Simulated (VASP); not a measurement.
# AsRu (Pnma) in VASP: notebook

AsRu is run at these levels: PBEsol; tasks: single point.

Everything below comes from runs of VASP 6.6.1. Logs are shortened: lines on timing, memory, paths and dates and some standing lists are left out, and cuts for length are marked.

## 1. The cell of the first run

The structure is orthorhombic, space group Pnma (No. 62). The conventional cell has a = 5.712 Å, b = 3.372 Å, c = 6.366 Å, α = 90.00°, β = 90.00°, γ = 90.00°. As (site symmetry m) has 6 Ru at 2.46 to 2.59 Å and 2 As at 2.95 Å within 3.2 Å. Ru (site symmetry m) has 6 As at 2.46 to 2.59 Å and 4 Ru at 2.92 to 3.09 Å within 3.2 Å.

## 2. Single point, PBEsol (volume scaled by 1.03, then relaxed in part)

Input file INCAR:

```
ALGO     = Normal         # electronic algorithm
EDIFF    = 1E-7           # SCF threshold, eV
ENCUT    = 520            # plane-wave cutoff, eV
GGA      = PS             # functional
ISIF     = 2              # what is computed and relaxed
ISMEAR   = 0              # smearing method
LASPH    = True           # aspherical terms in the spheres
LCHARG   = False          # write CHGCAR
LREAL    = False          # projectors in reciprocal space
LWAVE    = False          # write WAVECAR
NBANDS   = 48             # bands
NELM     = 60             # most SCF steps
PREC     = Accurate       # precision mode
SIGMA    = 0.1            # smearing width, eV
```

Input file KPOINTS:

```
k-points
0
Gamma
  6 10 6
```

Input file POSCAR:

```
AsRu
1.0
    5.7115324874      0.0000000000      0.0000000000
    0.0000000000      3.3723911998      0.0000000000
    0.0000000000      0.0000000000      6.3655522190
As Ru
4 4
Direct
    0.6965674462      0.2500000000      0.0704290531
    0.3034325538      0.7500000000      0.9295709469
    0.1965674462      0.2500000000      0.4295709469
    0.8034325538      0.7500000000      0.5704290531
    0.5007549405      0.2500000000      0.7034354605
    0.4992450595      0.7500000000      0.2965645395
    1.0007549405      0.2500000000      0.7965645395
   -0.0007549405      0.7500000000      0.2034354605
```

Potentials or basis: VASP PAW PBE potentials, release 64 (As, Ru_pv).

Started as:

```
> cat potpaw_PBE.64/As/POTCAR potpaw_PBE.64/Ru_pv/POTCAR > POTCAR
> mpirun -np 1 vasp_std > vasp.out
```

OUTCAR:

```text
EDIFF = 1E-7
   ENCUT = 520
   GGA = PS
   ISIF = 2
   ISMEAR = 0
   LASPH = True
   LREAL = False
   NELM = 60
   PREC = Accurate

 ion  position               nearest neighbor table
   1  0.697  0.250  0.070-   7 2.46   6 2.49   6 2.49   8 2.56   8 2.56   5 2.59
   2  0.303  0.750  0.930-   8 2.46   5 2.49   5 2.49   7 2.56   7 2.56   6 2.59
   3  0.197  0.250  0.430-   5 2.46   8 2.49   8 2.49   6 2.56   6 2.56   7 2.59
   4  0.803  0.750  0.570-   6 2.46   7 2.49   7 2.49   5 2.56   5 2.56   8 2.59
   5  0.501  0.250  0.703-   3 2.46   2 2.49   2 2.49   4 2.56   4 2.56   1 2.59   7 2.92   7 2.92
                             6 3.09   6 3.09
   6  0.499  0.750  0.297-   4 2.46   1 2.49   1 2.49   3 2.56   3 2.56   2 2.59   8 2.92   8 2.92
                             5 3.09   5 3.09
   7  0.001  0.250  0.797-   1 2.46   4 2.49   4 2.49   2 2.56   2 2.56   3 2.59   5 2.92   5 2.92
                             8 3.09   8 3.09
   8  0.999  0.750  0.203-   2 2.46   3 2.49   3 2.49   1 2.56   1 2.56   4 2.59   6 2.92   6 2.92
                             7 3.09   7 3.09

  LATTYP: Found a simple orthorhombic cell.
 ALAT       =     3.3723911998
 B/A-ratio  =     1.6936150491
 C/A-ratio  =     1.8875485796

  Lattice vectors:

 A1 = (   0.0000000000,  -3.3723911998,   0.0000000000)
 A2 = (   5.7115324874,   0.0000000000,   0.0000000000)
 A3 = (   0.0000000000,   0.0000000000,   6.3655522190)

Analysis of symmetry for initial positions (statically):
=====================================================================
 Subroutine PRICEL returns:
 Original cell was already a primitive cell.

 Routine SETGRP: Setting up the symmetry group for a
 simple orthorhombic supercell.

 Subroutine GETGRP returns: Found  8 space group operations
 (whereof  2 operations were pure point group operations)
 out of a pool of  8 trial point group operations.

The static configuration has the point symmetry S_2 .
 The point group associated with its full space group is D_2h.

Analysis of symmetry for dynamics (positions and initial velocities):
=====================================================================
 Subroutine PRICEL returns:
 Original cell was already a primitive cell.

 Routine SETGRP: Setting up the symmetry group for a
 simple orthorhombic supercell.

 Subroutine GETGRP returns: Found  8 space group operations
 (whereof  2 operations were pure point group operations)
 out of a pool of  8 trial point group operations.

The dynamic configuration has the point symmetry S_2 .
 The point group associated with its full space group is D_2h.
[... 117 lines left out ...]
   ISIF   =      2    stress and relaxation
   ISYM   =      2    0-nonsym 1-usesym 2-fastsym
   POTIM  = 0.5000    time-step for ionic-motion
   TEBEG  =    0.0;   TEEND  =   0.0 temperature during run
   PSTRESS=    0.0 pullay stress
   NELECT =      76.0000    total number of electrons
   NUPDOWN=      -1.0000    fix difference up-down
   EMIN   =  10.00;   EMAX   =-10.00  energy-range for DOS
   EFERMI =   0.00;   METHOD = LEGACY
   ISMEAR =     0;   SIGMA  =   0.10  broadening in eV -4-tet -1-fermi 0-gaus
   EFERMI_NEDOS =   21; number of points for ismear=-14 and -15
   IALGO  =     38    algorithm
   IMIX   =      4    mixing-type and parameters
     AMIX     =   0.40;   BMIX     =  1.00
     AMIX_MAG =   1.60;   BMIX_MAG =  1.00
  volume/ion in A,a.u.               =      15.33       103.43
  Fermi-wavevector in a.u.,A,eV,Ry     =   1.395845  2.637764 26.509356  1.948383
  Thomas-Fermi vector in A             =   2.519257
   LORBIT       =      0    0 simple, 1 ext, 2 COOP (PROOUT), +10 PAW based schemes
   GGA     = PS    functional components
   LHFCALC =     F    Hartree Fock is set to
   AEXX    =    0.0000 exact exchange contribution
   IVDW    =     0    specifies the selected vdW correction
   LEPSILON=     F    determine dielectric tensor
   LRPA    =     F    only Hartree local field effects (RPA)
 non-spin polarized calculation
 Gauss-broadening in eV      SIGMA  =   0.10
  energy-cutoff  :      520.00
  volume of cell :      122.61
 maximum number of plane-waves:      3328
   NGX = 21   NGY = 13   NGZ = 23

 number of electron      76.0000028 magnetization

 Free energy of the ion-electron system (eV)
  ---------------------------------------------------
  ext. energy  EPLUGINS =         0.00000000
  ---------------------------------------------------
  free energy    TOTEN  =       -63.27605717 eV

  energy without entropy =      -63.24335549  energy(sigma->0) =      -63.25970633

 E-fermi :   9.6167     XC(G=0): -12.5404

 val. band max:        9.6136505978   @ k =   0.0000   0.5000   0.5000
 cond. band min:       9.6174406973   @ k =   0.5000   0.5000   0.0000
 fundamental gap:      0.0037900995
 Fermi energy:         9.6167228184

 k-point     1 :       0.0000    0.0000    0.0000
  band No.  band energies     occupation
      1     -33.0400      2.00000
      2     -33.0213      2.00000
      3     -32.8258      2.00000
      4     -32.8246      2.00000
      5     -32.8003      2.00000
      6     -32.7893      2.00000
[... 1213 lines left out ...]
     47      14.2484      0.00000
     48      14.2484      0.00000

 [... further k-points ...]

------------------------ aborting loop because EDIFF is reached ----------------------------------------

  FORCE on cell =-STRESS in cart. coord.  units (eV):
  Direction    XX          YY          ZZ          XY          YZ          ZX
  --------------------------------------------------------------------------------------
  -------------------------------------------------------------------------------------
  Total       -3.8068973     -3.7646853     -3.7250192     -0.0000000      0.0000000      0.0000000
  in kB      -49.7456436    -49.1940498    -48.6757236     -0.0000000      0.0000000      0.0000000
  external PRESSURE =     -49.2051390 kB  Pullay stress =       0.0000000 kB

 VOLUME and BASIS-vectors are now :
 -----------------------------------------------------------------------------
  energy-cutoff  :      520.00
  volume of cell :      122.61
      direct lattice vectors                 reciprocal lattice vectors
     5.711532487  0.000000000  0.000000000     0.175084358  0.000000000  0.000000000
     0.000000000  3.372391200  0.000000000     0.000000000  0.296525504  0.000000000
     0.000000000  0.000000000  6.365552219     0.000000000  0.000000000  0.157095561

 POSITION                                       TOTAL-FORCE (eV/Angst)
 -----------------------------------------------------------------------------------
      3.97847      0.84310      0.44832        -0.002113     -0.000000     -0.010193
      1.73306      2.52929      5.91723         0.002113      0.000000      0.010193
      1.12270      0.84310      2.73446        -0.002113      0.000000      0.010193
      4.58883      2.52929      3.63110         0.002113     -0.000000     -0.010193
      2.86008      0.84310      4.47776         0.000741      0.000000     -0.012099
      2.85145      2.52929      1.88780        -0.000741      0.000000      0.012099
      0.00431      0.84310      5.07057         0.000741      0.000000      0.012099
      5.70722      2.52929      1.29498        -0.000741     -0.000000     -0.012099
 -----------------------------------------------------------------------------------
    total drift:                                0.000000     -0.000000     -0.000000

  FREE ENERGIE OF THE ION-ELECTRON SYSTEM (eV)
  ---------------------------------------------------
  free  energy   TOTEN  =       -63.2760571734 eV

  energy  without entropy=      -63.2433554857  energy(sigma->0) =      -63.25970633
```

OSZICAR:

```text
N       E                     dE             d eps       ncg     rms          rms(c)
DAV:   1     0.770170545849E+03    0.77017E+03   -0.42545E+04  9752   0.159E+03
DAV:   2    -0.270659897271E+02   -0.79724E+03   -0.77025E+03 10024   0.455E+02
DAV:   3    -0.643006797028E+02   -0.37235E+02   -0.36092E+02 11312   0.912E+01
DAV:   4    -0.650614346443E+02   -0.76075E+00   -0.75890E+00 10336   0.118E+01
DAV:   5    -0.650769650653E+02   -0.15530E-01   -0.15528E-01 12792   0.156E+00    0.266E+01
DAV:   6    -0.636995867293E+02    0.13774E+01   -0.94933E+00 10000   0.184E+01    0.819E+00
DAV:   7    -0.633903183522E+02    0.30927E+00   -0.18969E+00  9864   0.838E+00    0.725E+00
DAV:   8    -0.632783600770E+02    0.11196E+00   -0.40107E-01 10408   0.365E+00    0.726E-01
DAV:   9    -0.632764447638E+02    0.19153E-02   -0.13776E-02 10392   0.512E-01    0.365E-01
DAV:  10    -0.632762155575E+02    0.22921E-03   -0.36076E-03  9976   0.369E-01    0.109E-01
DAV:  11    -0.632760561475E+02    0.15941E-03   -0.64385E-04 10160   0.152E-01    0.243E-02
DAV:  12    -0.632760587816E+02   -0.26341E-05   -0.41111E-05 10048   0.288E-02    0.813E-03
DAV:  13    -0.632760572116E+02    0.15700E-05   -0.37533E-06 10960   0.102E-02    0.345E-03
DAV:  14    -0.632760570380E+02    0.17354E-06   -0.25241E-07  7408   0.252E-03    0.172E-03
DAV:  15    -0.632760571636E+02   -0.12556E-06   -0.57275E-08  4984   0.120E-03    0.396E-04
DAV:  16    -0.632760571734E+02   -0.97971E-08   -0.20122E-08  4824   0.631E-04
   1 F= -.63276057E+02 E0= -.63259706E+02  d E =-.327017E-01
```

It took 4.2 min on 1 thread of Intel Xeon 6975P-C (Granite Rapids), shared host; peak memory 0.52 GiB.

Results:

- Free energy: -63.2761 eV
- Pressure: -4.9 GPa
- Largest force: 0.012 eV/Å
- Band gap on the k mesh: zero (band 38 reaches 9.72 eV, above the bottom of band 39 at 9.39 eV)

Forces on the atoms (eV/Å):
```
As  -0.002  0.000 -0.010
As   0.002  0.000  0.010
As  -0.002  0.000  0.010
As   0.002  0.000 -0.010
Ru   0.001  0.000 -0.012
Ru  -0.001  0.000  0.012
Ru   0.001  0.000  0.012
Ru  -0.001  0.000 -0.012
```

Stress tensor (GPa, compression positive):
```
-4.97  0.00  0.00
 0.00 -4.92  0.00
 0.00  0.00 -4.87
```

Levels at points of the mesh, in eV from the Fermi level:
```csv
k point,band 35,band 36,band 37,band 38,band 39,band 40,band 41,band 42
"(0.00, 0.00, 0.00)",-0.86,-0.86,-0.77,-0.35,-0.23,0.81,1.16,2.25
"(0.50, 0.00, 0.00)",-0.64,-0.64,-0.56,-0.56,0.39,0.39,2.28,2.28
"(0.00, 0.50, 0.00)",-0.78,-0.78,-0.16,-0.16,0.15,0.15,1.42,1.42
"(0.50, 0.50, 0.00)",-0.38,-0.38,0.00,0.00,0.00,0.00,1.51,1.51
"(0.00, 0.00, 0.50)",-1.11,-1.11,-0.61,-0.61,1.50,1.50,1.76,1.76
"(0.50, 0.00, 0.50)",-1.00,-1.00,-0.36,-0.36,1.37,1.37,1.43,1.43
"(0.00, 0.50, 0.50)",-0.83,-0.83,-0.08,-0.08,0.00,0.00,1.35,1.35
"(0.50, 0.50, 0.50)",-0.78,-0.78,-0.02,-0.02,-0.02,-0.02,2.50,2.50
```

Caveat: the PAW data sets were made with another functional, which shifts forces and pressure a little.

(Continued in part 2 of 2.)
